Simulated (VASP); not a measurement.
# LiNbO3 (P-1) in VASP: single point with LDA

Aim: the single point of LiNbO3 with LDA.

Program: VASP 6.6.1. These are calculated values, not measurements. Logs are shortened: lines on timing, memory, paths and dates and some standing lists are left out, and cuts for length are marked.

## Step 1: The cell of the first run

The typed cell holds 10 atoms: a = 5.579 Å, b = 5.406 Å, c = 5.493 Å, α = 56.34°, β = 55.38°, γ = 55.85°.

## Step 2: Single point, LDA (strain +0.0400 x Voigt [0, 0, 0, 0, 1, 0])

Contents of INCAR:

```
ALGO     = Normal         # electronic algorithm
EDIFF    = 1E-6           # SCF threshold, eV
ENCUT    = 520            # plane-wave cutoff, eV
GGA      = CA             # functional
ISIF     = 2              # what is computed and relaxed
ISMEAR   = 0              # smearing method
LASPH    = True           # aspherical terms in the spheres
LCHARG   = False          # write CHGCAR
LREAL    = False          # projectors in reciprocal space
LWAVE    = False          # write WAVECAR
NBANDS   = 45             # bands
NELM     = 80             # most SCF steps
PREC     = Accurate       # precision mode
SIGMA    = 0.05           # smearing width, eV
```

Contents of KPOINTS:

```
k-points
0
Gamma
  6 6 6
```

Contents of POSCAR:

```
LiNbO3
1.0
    2.6652370044      1.4854305313      4.6712494730
   -2.4804452984      1.4854305313      4.5683358270
    0.0923958530     -2.9708610626      4.6197926500
Li Nb O
2 2 6
Direct
    0.3567148649      0.3567148649      0.3567148649
    0.6432851351      0.6432851351      0.6432851351
    0.1441165908      0.1441165908      0.1441165908
    0.8558834092      0.8558834092      0.8558834092
    0.5602157378      0.9564037177      0.2200141155
    0.2200141155      0.5602157378      0.9564037177
    0.9564037177      0.2200141155      0.5602157378
    0.4397842622      0.0435962823      0.7799858845
    0.7799858845      0.4397842622      0.0435962823
    0.0435962823      0.7799858845      0.4397842622
```

Potentials or basis: VASP PAW LDA potentials, release 64 (Li_sv, Nb_sv, O).

Command:

```bash
cat potpaw_LDA.64/Li_sv/POTCAR potpaw_LDA.64/Nb_sv/POTCAR potpaw_LDA.64/O/POTCAR > POTCAR
mpirun -np 1 vasp_std > vasp.out
```

OUTCAR:

```text
EDIFF = 1E-6
   ENCUT = 520
   GGA = CA
   ISIF = 2
   ISMEAR = 0
   LASPH = True
   LREAL = False
   NELM = 80
   PREC = Accurate

 ion  position               nearest neighbor table
   1  0.357  0.357  0.357-  10 2.06   9 2.11   8 2.11   5 2.15   7 2.21   6 2.22
   2  0.643  0.643  0.643-   7 2.06   6 2.11   5 2.11   8 2.15  10 2.21   9 2.22
   3  0.144  0.144  0.144-   8 1.86  10 1.87   9 1.91   6 2.07   7 2.08   5 2.14   4 3.02   4 3.04

   4  0.856  0.856  0.856-   5 1.86   7 1.87   6 1.91   9 2.07  10 2.08   8 2.14   3 3.02   3 3.04

   5  0.560  0.956  0.220-   4 1.86   2 2.11   3 2.14   1 2.15
   6  0.220  0.560  0.956-   4 1.91   3 2.07   2 2.11   1 2.22
   7  0.956  0.220  0.560-   4 1.87   2 2.06   3 2.08   1 2.21
   8  0.440  0.044  0.780-   3 1.86   1 2.11   4 2.14   2 2.15
   9  0.780  0.440  0.044-   3 1.91   4 2.07   1 2.11   2 2.22
  10  0.044  0.780  0.440-   3 1.87   1 2.06   4 2.08   2 2.21

  LATTYP: Found a triclinic cell.
 ALAT       =     5.1459395804
 B/A-ratio  =     1.0000000000
 C/A-ratio  =     1.0506083471
 COS(alpha) =     0.0169941644
 COS(beta)  =     0.4588729904
 COS(gamma) =     0.4998500150

  Lattice vectors:

 A1 = (   2.5728411514,  -4.4562915939,   0.0514568230)
 A2 = (  -2.5728411514,  -4.4562915939,  -0.0514568230)
 A3 = (   2.4804452984,  -1.4854305313,  -4.5683358270)

Analysis of symmetry for initial positions (statically):
=====================================================================
 Subroutine PRICEL returns:
 Original cell was already a primitive cell.

 Routine SETGRP: Setting up the symmetry group for a
 triclinic supercell.

 Subroutine GETGRP returns: Found  2 space group operations
 (whereof  2 operations were pure point group operations)
 out of a pool of  2 trial point group operations.

The static configuration has the point symmetry S_2 .

Analysis of symmetry for dynamics (positions and initial velocities):
=====================================================================
 Subroutine PRICEL returns:
 Original cell was already a primitive cell.

 Routine SETGRP: Setting up the symmetry group for a
 triclinic supercell.

 Subroutine GETGRP returns: Found  2 space group operations
 (whereof  2 operations were pure point group operations)
 out of a pool of  2 trial point group operations.

The dynamic configuration has the point symmetry S_2 .

 Subroutine INISYM returns: Found  2 space group operations
 (whereof  2 operations are pure point group operations),
 and found     1 'primitive' translations

----------------------------------------------------------------------------------------

                                     Primitive cell

  volume of cell :     105.8925

  direct lattice vectors                    reciprocal lattice vectors
     2.665237004  1.485430531  4.671249473     0.192971810  0.112200916  0.068293874
    -2.480445298  1.485430531  4.568335827    -0.195859097  0.112200916  0.076070492
     0.092395853 -2.970861063  4.619792650    -0.001443644 -0.224401833  0.072182183

  length of vectors
     5.579477018  5.406367077  5.493362957     0.233433542  0.238194357  0.235729791

  position of ions in fractional coordinates (direct lattice)
     0.356714865  0.356714865  0.356714865
     0.643285135  0.643285135  0.643285135
     0.144116591  0.144116591  0.144116591
     0.855883409  0.855883409  0.855883409
     0.560215738  0.956403718  0.220014115
     0.220014115  0.560215738  0.956403718
     0.956403718  0.220014115  0.560215738
     0.439784262  0.043596282  0.779985885
     0.779985885  0.439784262  0.043596282
     0.043596282  0.779985885  0.439784262

  ion indices of the primitive-cell ions
   primitive index   ion index
                 1           1
                 2           2
                 3           3
                 4           4
                 5           5
                 6           6
                 7           7
                 8           8
                 9           9
                10          10

----------------------------------------------------------------------------------------

 KPOINTS: k-points

Automatic generation of k-mesh.
 Grid dimensions read from file:
 generate k-points for:    6    6    6

 Generating k-lattice:

  Cartesian coordinates                     Fractional coordinates (reciprocal lattice)
     0.032161968  0.018700153  0.011382312     0.166666667  0.000000000  0.000000000
    -0.032643183  0.018700153  0.012678415    -0.000000000  0.166666667 -0.000000000
    -0.000240607 -0.037400305  0.012030364     0.000000000  0.000000000  0.166666667

  Length of vectors
     0.038905590  0.039699059  0.039288298

  Shift w.r.t. Gamma in fractional coordinates (k-lattice)
     0.000000000  0.000000000  0.000000000

 Subroutine IBZKPT returns following result:
 ===========================================

 Found    112 irreducible k-points:

 Following reciprocal coordinates:
            Coordinates               Weight
  0.000000  0.000000  0.000000      1.000000
  0.166667  0.000000 -0.000000      2.000000
  0.333333  0.000000 -0.000000      2.000000
  0.500000  0.000000 -0.000000      1.000000
 -0.000000  0.166667 -0.000000      2.000000
  0.166667  0.166667 -0.000000      2.000000
[... 16 lines left out ...]
  0.333333  0.000000  0.166667      2.000000
  0.500000  0.000000  0.166667      2.000000
 [... further k-points ...]
   k-points           NKPTS =    112   k-points in BZ     NKDIM =    112   number of bands    NBANDS=     45
   number of dos      NEDOS =    301   number of ions     NIONS =     10
   total plane-waves  NPLWV =  70560
   dimension x,y,z NGX =    42 NGY =   40 NGZ =   42
   dimension x,y,z NGXF=    84 NGYF=   80 NGZF=   84
   ions per type =               2   2   6
   NGX,Y,Z   is equivalent  to a cutoff of  12.51, 12.30, 12.71 a.u.
   NGXF,Y,Z  is equivalent  to a cutoff of  25.03, 24.60, 25.42 a.u.
 SYSTEM =  unknown system
   PREC   = accura    normal or accurate (medium, high low for compatibility)
   ISTART =      0    job   : 0-new  1-cont  2-samecut
   ICHARG =      2    charge: 1-file 2-atom 10-const
   ISPIN  =      1    spin polarized calculation?
   LNONCOLLINEAR =      F non collinear calculations
   LSORBIT =      F    spin-orbit coupling
   LASPH  =      T    aspherical Exc in radial PAW
   ENCUT  =  520.0 eV  38.22 Ry    6.18 a.u.  10.37 10.05 10.21*2*pi/ulx,y,z
   NELM   =     80;   NELMIN=  2; NELMDL= -5     # of ELM steps
   EDIFF  = 0.1E-05   stopping-criterion for ELM
   LREAL  =      F    real-space projection
   EDIFFG = 0.1E-04   stopping-criterion for IOM
   NSW    =      0    number of steps for IOM
   IBRION =     -1    ionic relax: 0-MD 1-quasi-New 2-CG
   NFREE  =      0    steps in history (QN), initial steepest desc. (CG)
   ISIF   =      2    stress and relaxation
   ISYM   =      2    0-nonsym 1-usesym 2-fastsym
   POTIM  = 0.5000    time-step for ionic-motion
   TEBEG  =    0.0;   TEEND  =   0.0 temperature during run
   PSTRESS=    0.0 pullay stress
   NELECT =      68.0000    total number of electrons
   NUPDOWN=      -1.0000    fix difference up-down
   EMIN   =  10.00;   EMAX   =-10.00  energy-range for DOS
   EFERMI =   0.00;   METHOD = LEGACY
   ISMEAR =     0;   SIGMA  =   0.05  broadening in eV -4-tet -1-fermi 0-gaus
   EFERMI_NEDOS =   21; number of points for ismear=-14 and -15
   IALGO  =     38    algorithm
   IMIX   =      4    mixing-type and parameters
     AMIX     =   0.40;   BMIX     =  1.00
     AMIX_MAG =   1.60;   BMIX_MAG =  1.00
  volume/ion in A,a.u.               =      10.59        71.46
  Fermi-wavevector in a.u.,A,eV,Ry     =   1.412395  2.669039 27.141696  1.994858
  Thomas-Fermi vector in A             =   2.534148
   LORBIT       =      0    0 simple, 1 ext, 2 COOP (PROOUT), +10 PAW based schemes
   GGA     = CA    functional components
   LHFCALC =     F    Hartree Fock is set to
   AEXX    =    0.0000 exact exchange contribution
   IVDW    =     0    specifies the selected vdW correction
   LEPSILON=     F    determine dielectric tensor
   LRPA    =     F    only Hartree local field effects (RPA)
 non-spin polarized calculation
 Gauss-broadening in eV      SIGMA  =   0.05
  energy-cutoff  :      520.00
  volume of cell :      105.89
 maximum number of plane-waves:      2878
 NGX is ok and might be reduce to    42
   NGX = 21   NGY = 21   NGZ = 21

 number of electron      68.0000003 magnetization

 Free energy of the ion-electron system (eV)
  ---------------------------------------------------
  ext. energy  EPLUGINS =         0.00000000
  ---------------------------------------------------
  free energy    TOTEN  =       -87.12171900 eV

  energy without entropy =      -87.12171900  energy(sigma->0) =      -87.12171900

 E-fermi :   3.5306     XC(G=0): -11.3035

 val. band max:        3.2092147599   @ k =  -0.1667   0.3333   0.3333
 cond. band min:       7.0190180205   @ k =  -0.0000   0.1667   0.5000
 fundamental gap:      3.8098032606
 Fermi energy:         3.5306090901

 k-point     1 :       0.0000    0.0000    0.0000
  band No.  band energies     occupation
      1     -50.4297      2.00000
      2     -50.3264      2.00000
      3     -38.0035      2.00000
      4     -37.9892      2.00000
      5     -27.2205      2.00000
      6     -27.1434      2.00000
[... 37 lines left out ...]
     44      11.9129      0.00000
     45      12.3741      0.00000

 k-point     2 :       0.1667    0.0000   -0.0000
  band No.  band energies     occupation
      1     -50.4240      2.00000
      2     -50.3323      2.00000
      3     -38.0027      2.00000
      4     -37.9900      2.00000
      5     -27.2287      2.00000
      6     -27.1290      2.00000
[... 37 lines left out ...]
     44      11.9566      0.00000
     45      12.3699      0.00000

 k-point     3 :       0.3333    0.0000   -0.0000
  band No.  band energies     occupation
      1     -50.4095      2.00000
      2     -50.3470      2.00000
      3     -38.0006      2.00000
      4     -37.9920      2.00000
      5     -27.2475      2.00000
      6     -27.0857      2.00000
[... 37 lines left out ...]
     44      12.0478      0.00000
     45      12.4848      0.00000

 k-point     4 :       0.5000    0.0000   -0.0000
  band No.  band energies     occupation
      1     -50.3986      2.00000
      2     -50.3579      2.00000
      3     -37.9991      2.00000
      4     -37.9936      2.00000
      5     -27.2570      2.00000
      6     -27.0514      2.00000
[... 901 lines left out ...]
     44      11.9037      0.00000
     45      12.3840      0.00000

 k-point    23 :       0.3333    0.0000    0.1667
  band No.  band energies     occupation
      1     -50.4129      2.00000
      2     -50.3435      2.00000
      3     -38.0011      2.00000
      4     -37.9916      2.00000
      5     -27.2478      2.00000
      6     -27.0985      2.00000
[... 37 lines left out ...]
     44      12.0499      0.00000
     45      12.4739      0.00000

 k-point    24 :       0.5000    0.0000    0.1667
  band No.  band energies     occupation
      1     -50.3974      2.00000
      2     -50.3592      2.00000
      3     -37.9989      2.00000
      4     -37.9938      2.00000
      5     -27.2633      2.00000
      6     -27.0359      2.00000
[... 37 lines left out ...]
     44      12.4728      0.00000
     45      13.0122      0.00000

 [... further k-points ...]

------------------------ aborting loop because EDIFF is reached ----------------------------------------

  FORCE on cell =-STRESS in cart. coord.  units (eV):
  Direction    XX          YY          ZZ          XY          YZ          ZX
  --------------------------------------------------------------------------------------
  -------------------------------------------------------------------------------------
  Total       -0.8565490      1.6710954      0.2163475     -0.1264693     -0.0147218     -2.8725459
  in kB      -12.9597767     25.2840435      3.2733862     -1.9135080     -0.2227448    -43.4622550
  external PRESSURE =       5.1992177 kB  Pullay stress =       0.0000000 kB

 VOLUME and BASIS-vectors are now :
 -----------------------------------------------------------------------------
  energy-cutoff  :      520.00
  volume of cell :      105.89
      direct lattice vectors                 reciprocal lattice vectors
     2.665237004  1.485430531  4.671249473     0.192971810  0.112200916  0.068293874
    -2.480445298  1.485430531  4.568335827    -0.195859097  0.112200916  0.076070492
     0.092395853 -2.970861063  4.619792650    -0.001443644 -0.224401833  0.072182183

 POSITION                                       TOTAL-FORCE (eV/Angst)
 -----------------------------------------------------------------------------------
      0.09888      0.00000      4.94385         0.052805      0.005289     -0.002547
      0.17831      0.00000      8.91553        -0.052805     -0.005289      0.002547
      0.03995      0.00000      1.99737        -0.471061      0.279935      0.013122
      0.23724      0.00000     11.86201         0.471061     -0.279935     -0.013122
     -0.85887      1.59920      8.00250        -0.372702     -0.235223     -0.023658
     -0.71483     -1.68237      8.00538        -0.539455      0.089925     -0.173340
      2.05507      0.08316      8.06078        -0.284463      0.210087      0.352490
      1.13606     -1.59920      5.85688         0.372702      0.235223      0.023658
      0.99201      1.68237      5.85400         0.539455     -0.089925      0.173340
     -1.77788     -0.08316      5.79860         0.284463     -0.210087     -0.352490
 -----------------------------------------------------------------------------------
    total drift:                               -0.000000     -0.000000      0.000000

  FREE ENERGIE OF THE ION-ELECTRON SYSTEM (eV)
  ---------------------------------------------------
  free  energy   TOTEN  =       -87.1217189951 eV

  energy  without entropy=      -87.1217189951  energy(sigma->0) =      -87.12171900
```

It took 23 min on 1 thread of Intel Xeon 8259CL, shared host; peak memory 0.5 GiB.

What came out:

```yaml
Free_energy: -87.1217 eV
Largest_force: 0.574 eV/Å
Band_gap_on_the_k_mesh: 3.81 eV (least direct gap 3.86 eV)
```

Forces in eV/Å, atoms in the order of the input:
```
Li   0.053  0.005 -0.003
Li  -0.053 -0.005  0.003
Nb  -0.471  0.280  0.013
Nb   0.471 -0.280 -0.013
O   -0.373 -0.235 -0.024
O   -0.539  0.090 -0.173
O   -0.284  0.210  0.352
O    0.373  0.235  0.024
O    0.539 -0.090  0.173
O    0.284 -0.210 -0.352
```

Caveat: the cell differs from its parent crystal (strain +0.0400 x Voigt [0, 0, 0, 0, 1, 0]); the cutoff is under 1.25 times the usual one of these potentials, so pressure, stress and relaxed cells hold a basis-set (Pulay) error. A k mesh can miss the band edges.
